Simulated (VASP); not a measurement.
# Mo60HS119 (a cell with a defect) in VASP: further runs

The runs below take Mo60HS119 (a cell with a defect) through single point, with PBE.

Everything below comes from runs of VASP 6.6.1. Logs are shortened: lines on timing, memory, paths and dates and some standing lists are left out, and cuts for length are marked.

## (1) The cell of the first run

The cell holds a defect, 180 atoms: a = 15.612 Å, b = 16.224 Å, c = 12.083 Å, α = 90.00°, β = 90.00°, γ = 90.00°.

## (2) Single point, PBE

Input file INCAR:

```
PREC = Accurate ; ENCUT = 400
EDIFF = 1E-6 ; ISMEAR = -1
SIGMA = 0.01 ; LREAL = Auto
LASPH = T ; NELM = 120
ALGO = Normal ; ISIF = 2
LWAVE = F ; LCHARG = F
GGA = PE ; NBANDS = 874
NELECT = 1556.0 ; GGA_COMPAT = F
LUSENCCL = F
```

Input file KPOINTS:

```
Automatic mesh
0
Gamma
  1 1 1
```

Input file POSCAR:

```
Mo60HS119
1.0
   15.6116446600      0.0000001422      0.0000000000
   -0.0000001477     16.2240970400      0.0000000000
    0.0000000000      0.0000000000     12.0827026900
Mo S H
60 119 1
Direct
    0.0009741385      0.2228197967      0.2516552135
    0.1010467566      0.0562047538      0.2515963033
    0.0002343034      0.1113076294      0.7505148744
    0.1003102583      0.2779870340      0.7499084477
   -0.0000543721      0.5558909200      0.2502654609
    0.1015456551      0.3897617785      0.2514988248
[... 172 lines left out ...]
    0.9001651380      0.9446772221      0.1211083258
    0.4153955377      0.4360154962      0.3261868863
```

Potentials or basis: VASP PAW PBE potentials, release 64 (Mo_sv, S, H).

Run with:

```bash
> cat potpaw_PBE.64/Mo_sv/POTCAR potpaw_PBE.64/S/POTCAR potpaw_PBE.64/H/POTCAR > POTCAR
> mpirun -np 1 vasp_gam > vasp.out
```

OUTCAR:

```text
PREC = Accurate
   ENCUT = 400
   EDIFF = 1E-6
   ISMEAR = -1
   LREAL = Auto
   LASPH = T
   NELM = 120
   ISIF = 2
   GGA = PE
   NELECT = 1556.0

 ion  position               nearest neighbor table
   1  0.001  0.223  0.252- 163 2.39  63 2.39 159 2.39  67 2.39  68 2.39  64 2.40  54 3.12   2 3.12
                            49 3.13   6 3.13  13 3.13  50 3.13
   2  0.101  0.056  0.252-  63 2.39  67 2.39  84 2.39  80 2.39  91 2.39  87 2.40  14 3.12   1 3.12
                            21 3.13  50 3.13   9 3.13  13 3.14
   3  0.000  0.111  0.751- 157 2.39  62 2.39  65 2.39  66 2.39  61 2.39 161 2.39  52 3.12  12 3.12
                            15 3.12   4 3.12  51 3.12  60 3.12
   4  0.100  0.278  0.750-  61 2.39  74 2.39  89 2.39  85 2.39  65 2.39  70 2.39  15 3.12  16 3.12
                            19 3.12   7 3.12   3 3.12  52 3.12
   5  1.000  0.556  0.250-  72 2.39  75 2.39  71 2.39 171 2.39 167 2.39  76 2.39  58 3.12  54 3.12
                            10 3.12  17 3.12  53 3.12   6 3.13
   6  0.102  0.390  0.251-  64 2.39  71 2.39  68 2.39  99 2.39  75 2.40  95 2.42  17 3.10  18 3.12
                            13 3.12   5 3.13   1 3.13  54 3.14
   7  0.000  0.445  0.750- 165 2.39  74 2.39  69 2.39 169 2.39  73 2.39  70 2.39   8 3.12  52 3.12
                            19 3.12   4 3.12  55 3.12  56 3.12
   8  0.100  0.611  0.750-  97 2.39  93 2.39  78 2.39  69 2.39  73 2.39  82 2.39  20 3.12  19 3.12
                             7 3.12  23 3.12  11 3.12  56 3.12
   9  0.000  0.889  0.251- 179 2.39 175 2.39  83 2.39  79 2.39  84 2.39  80 2.39  50 3.12  10 3.12
[... 221 lines left out ...]
 179  0.900  0.945  0.121-   9 2.39  50 2.39  57 2.40
 180  0.415  0.436  0.326-  30 1.86  18 2.12  29 2.13

  LATTYP: Found a simple orthorhombic cell.
 ALAT       =    12.0827026900
 B/A-ratio  =     1.2920656132
 C/A-ratio  =     1.3427539729

  Lattice vectors:

 A1 = (   0.0000000000,   0.0000000000,  12.0827026900)
 A2 = (  15.6116446600,   0.0000001422,   0.0000000000)
 A3 = (  -0.0000001477,  16.2240970400,   0.0000000000)

Analysis of symmetry for initial positions (statically):
=====================================================================
 Subroutine PRICEL returns:
 Original cell was already a primitive cell.

 Routine SETGRP: Setting up the symmetry group for a
 simple orthorhombic supercell.

 Subroutine GETGRP returns: Found  1 space group operations
 (whereof  1 operations were pure point group operations)
 out of a pool of  8 trial point group operations.

The static configuration has the point symmetry C_1 .

Analysis of symmetry for dynamics (positions and initial velocities):
[... 168 lines left out ...]
   POTIM  = 0.5000    time-step for ionic-motion
   TEBEG  =    0.0;   TEEND  =   0.0 temperature during run
   PSTRESS=    0.0 pullay stress
   NELECT =    1556.0000    total number of electrons
   NUPDOWN=      -1.0000    fix difference up-down
   EMIN   =  10.00;   EMAX   =-10.00  energy-range for DOS
   EFERMI =   0.00;   METHOD = LEGACY
   ISMEAR =    -1;   SIGMA  =   0.01  broadening in eV -4-tet -1-fermi 0-gaus
   EFERMI_NEDOS =   21; number of points for ismear=-14 and -15
   IALGO  =     38    algorithm
   IMIX   =      4    mixing-type and parameters
     AMIX     =   0.40;   BMIX     =  1.00
     AMIX_MAG =   1.60;   BMIX_MAG =  1.00
  volume/ion in A,a.u.               =      17.00       114.74
  Fermi-wavevector in a.u.,A,eV,Ry     =   1.306633  2.469178 23.229086  1.707290
  Thomas-Fermi vector in A             =   2.437422
   LORBIT       =      0    0 simple, 1 ext, 2 COOP (PROOUT), +10 PAW based schemes
   GGA     = PE    functional components
   LHFCALC =     F    Hartree Fock is set to
   AEXX    =    0.0000 exact exchange contribution
   IVDW    =     0    specifies the selected vdW correction
   LEPSILON=     F    determine dielectric tensor
   LRPA    =     F    only Hartree local field effects (RPA)
 non-spin polarized calculation
  energy-cutoff  :      400.00
  volume of cell :     3060.37
 maximum number of plane-waves:     27791
 NGX is ok and might be reduce to   108
   NGX = 51   NGY = 53   NGZ = 39

 number of electron    1556.0000380 magnetization

 Free energy of the ion-electron system (eV)
  ---------------------------------------------------
  ext. energy  EPLUGINS =         0.00000000
  ---------------------------------------------------
  free energy    TOTEN  =     -1291.70591629 eV

  energy without entropy =    -1291.70591629  energy(sigma->0) =    -1291.70591629

 E-fermi :   8.7078     XC(G=0): -11.0893

 val. band max:        8.5059735820   @ k =   0.0000   0.0000   0.0000
 cond. band min:       8.9122123080   @ k =   0.0000   0.0000   0.0000
 fundamental gap:      0.4062387260
 Fermi energy:         8.7077755243

 k-point     1 :       0.0000    0.0000    0.0000
  band No.  band energies     occupation
      1     -53.4424      2.00000
      2     -53.4294      2.00000
      3     -53.4291      2.00000
      4     -53.4275      2.00000
      5     -53.4272      2.00000
      6     -53.4175      2.00000
[... 782 lines left out ...]
    789       9.2367      0.00000
    790       9.3443      0.00000
 [bands above 790 left out]

------------------------ aborting loop because EDIFF is reached ----------------------------------------

  FORCE on cell =-STRESS in cart. coord.  units (eV):
  Direction    XX          YY          ZZ          XY          YZ          ZX
  --------------------------------------------------------------------------------------
  -------------------------------------------------------------------------------------
  Total      132.5797501    130.6918668    106.3763904     -2.2033514      0.0661332     -0.1791738
  in kB       69.4087936     68.4204398     55.6906837     -1.1535092      0.0346224     -0.0938019
  external PRESSURE =      64.5066391 kB  Pullay stress =       0.0000000 kB

 VOLUME and BASIS-vectors are now :
 -----------------------------------------------------------------------------
  energy-cutoff  :      400.00
  volume of cell :     3060.37
      direct lattice vectors                 reciprocal lattice vectors
    15.611644660  0.000000142  0.000000000     0.064054750  0.000000001 -0.000000000
    -0.000000148 16.224097040  0.000000000    -0.000000001  0.061636712  0.000000000
     0.000000000  0.000000000 12.082702690     0.000000000 -0.000000000  0.082762940

 POSITION                                       TOTAL-FORCE (eV/Angst)
 -----------------------------------------------------------------------------------
      0.01521      3.61505      3.04068        -0.000082     -0.001022      0.000093
      1.57751      0.91187      3.03996        -0.000309      0.000316      0.000060
      0.00366      1.80587      9.06825        -0.000304      0.000359     -0.000479
      1.56601      4.51009      9.06092        -0.000712     -0.000217     -0.000193
     15.61080      9.01883      3.02388        -0.001221     -0.002174      0.000422
      1.58529      6.32353      3.03879        -0.001997     -0.003473     -0.000210
[... 172 lines left out ...]
     14.05306     15.32654      1.46332         0.000041     -0.001025      0.012040
      6.48501      7.07396      3.94122        -0.003929     -0.001468      0.007911
 -----------------------------------------------------------------------------------
    total drift:                               -0.009941     -0.007041     -0.000412

  FREE ENERGIE OF THE ION-ELECTRON SYSTEM (eV)
  ---------------------------------------------------
  free  energy   TOTEN  =     -1291.7059162901 eV

  energy  without entropy=    -1291.7059162886  energy(sigma->0) =    -1291.70591629
```

Run time: 7.9 min. Hardware: 1 × NVIDIA H100 80GB with 1 thread of AMD EPYC 7R13 (Zen 3), shared host; peak memory 2.4 GiB.

Results:

| Quantity | Value |
| --- | --- |
| Free energy | -1291.7059 eV |
| Largest force | 0.025 eV/Å |

Caveat: the k points lie up to 0.52 Å⁻¹ apart; the cell carries a net charge on a neutralising background, which shifts energy and pressure; the cell is charged against a uniform background, so pressure and absolute levels hang on convention.

## (3) Single point, PBE

Input file INCAR:

```
  PREC = Accurate
  ENCUT = 400
  EDIFF = 1E-6
  ISMEAR = -1
  SIGMA = 0.01
  LREAL = Auto
  LASPH = T
  NELM = 120
  ALGO = Normal
  ISIF = 2
  LWAVE = F
  LCHARG = F
  GGA = PE
  NELECT = 1556.0
  NBANDS = 874
  GGA_COMPAT = F
  LUSENCCL = F
```

Input file KPOINTS:

```
regular mesh
0
Gamma
  1 1 1
```

Changes to POSCAR since step 2:

```diff
@@ -2,5 +2,5 @@
 1.0
-   15.6116446600      0.0000001422      0.0000000000
-   -0.0000001477     16.2240970400      0.0000000000
-    0.0000000000      0.0000000000     12.0827026900
+   15.6116446604      0.0000001412      0.0000000000
+   -0.0000001467     16.2240970449      0.0000000000
+    0.0000000000      0.0000000000     12.0827026882
 Mo S H
```

Potentials or basis: VASP PAW PBE potentials, release 64 (Mo_sv, S, H).

Run with:

```bash
> cat potpaw_PBE.64/Mo_sv/POTCAR potpaw_PBE.64/S/POTCAR potpaw_PBE.64/H/POTCAR > POTCAR
> mpirun -np 1 vasp_gam > vasp.out
```

OUTCAR:

```text
PREC = Accurate
   ENCUT = 400
   EDIFF = 1E-6
   ISMEAR = -1
   LREAL = Auto
   LASPH = T
   NELM = 120
   ISIF = 2
   GGA = PE
   NELECT = 1556.0

 ion  position               nearest neighbor table
   1  0.001  0.223  0.252- 163 2.39  63 2.39 159 2.39  67 2.39  68 2.39  64 2.40  54 3.12   2 3.12
                            49 3.13   6 3.13  13 3.13  50 3.13
   2  0.101  0.056  0.252-  63 2.39  67 2.39  84 2.39  80 2.39  91 2.39  87 2.40  14 3.12   1 3.12
                            21 3.13  50 3.13   9 3.13  13 3.14
   3  0.000  0.111  0.751- 157 2.39  62 2.39  65 2.39  66 2.39  61 2.39 161 2.39  52 3.12  12 3.12
[... 1278 lines left out ...]
  in kB       69.4087936     68.4204391     55.6906841     -1.1535096      0.0346228     -0.0938025
  external PRESSURE =      64.5066390 kB  Pullay stress =       0.0000000 kB

 VOLUME and BASIS-vectors are now :
 -----------------------------------------------------------------------------
  energy-cutoff  :      400.00
  volume of cell :     3060.37
      direct lattice vectors                 reciprocal lattice vectors
    15.611644660  0.000000141  0.000000000     0.064054750  0.000000001 -0.000000000
    -0.000000147 16.224097045  0.000000000    -0.000000001  0.061636712  0.000000000
     0.000000000  0.000000000 12.082702688     0.000000000 -0.000000000  0.082762940

 POSITION                                       TOTAL-FORCE (eV/Angst)
 -----------------------------------------------------------------------------------
      0.01521      3.61505      3.04068        -0.000082     -0.001022      0.000093
      1.57751      0.91187      3.03996        -0.000309      0.000316      0.000060
      0.00366      1.80587      9.06825        -0.000304      0.000359     -0.000479
      1.56601      4.51009      9.06092        -0.000712     -0.000217     -0.000193
     15.61080      9.01883      3.02388        -0.001221     -0.002174      0.000422
      1.58529      6.32353      3.03879        -0.001997     -0.003473     -0.000210
[... 172 lines left out ...]
     14.05306     15.32654      1.46332         0.000041     -0.001025      0.012040
      6.48501      7.07396      3.94122        -0.003929     -0.001468      0.007911
 -----------------------------------------------------------------------------------
    total drift:                               -0.009941     -0.007041     -0.000412

  FREE ENERGIE OF THE ION-ELECTRON SYSTEM (eV)
  ---------------------------------------------------
  free  energy   TOTEN  =     -1291.7059163155 eV

  energy  without entropy=    -1291.7059163140  energy(sigma->0) =    -1291.70591631
```

Run time: 8.2 min. Hardware: 1 × NVIDIA H100 80GB with 1 thread of AMD EPYC 7R13 (Zen 3), shared host; peak memory 2.4 GiB.

Results:

* Free energy: -1291.7059 eV
* Largest force: 0.025 eV/Å

Caveat: the k points lie up to 0.52 Å⁻¹ apart; the cell carries a net charge on a neutralising background, which shifts energy and pressure; the cell is charged against a uniform background, so pressure and absolute levels hang on convention.
